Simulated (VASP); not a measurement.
The cell holds one Ir (fcc) (110) slab, with vacuum along c, ions free to move until forces fall under 0.03 eV/Å, no reconstruction beyond this cell, dipole correction on.

```
Ir
1.0
    2.73780     0.00000     0.00000
    0.00000     3.87183     0.00000
    0.00000     0.00000    31.55112
Ir
12
Direct
  0.00000   0.00000   0.26516
  0.50000   0.50000   0.30225
  0.00000   0.00000   0.34873
  0.50000   0.50000   0.39139
  0.00000   0.00000   0.43442
  0.50000   0.50000   0.47800
  0.00000   0.00000   0.52200
  0.50000   0.50000   0.56558
  0.00000   0.00000   0.60861
  0.50000   0.50000   0.65127
  0.00000   0.00000   0.69775
  0.50000   0.50000   0.73484
```

The numbers are results of PBE GGA, VASP's PBE PAW potentials (set 64) (plane waves; VASP), not measurements. Numerical set-up: 400 eV cut-off, 10×7×1 Γ-centred mesh, first-order Methfessel-Paxton smearing of 0.10 eV, potentials Ir.

Slab and bulk use different k-meshes, so the surface energy is good to a few per cent at best. Unless said otherwise, spin-orbit coupling is left out, though it shifts the bands of the heavy elements here.

**Question.** Predict its surface energy, work function, band gap (on the k-mesh).

**Answer.** 
- surface energy: 180 meV/Å²
- work function: 4.98 eV
- band gap (on the k-mesh): none (metal, semimetal or under 0.01 eV)

Measured: work function 5.42 eV (computed value off by -0.44 eV), as given by Richard Tran et al., Surface Science (2019), arXiv:1902.07811.

The cell is a thin slab with vacuum, built from Ir (fcc): (110) face.
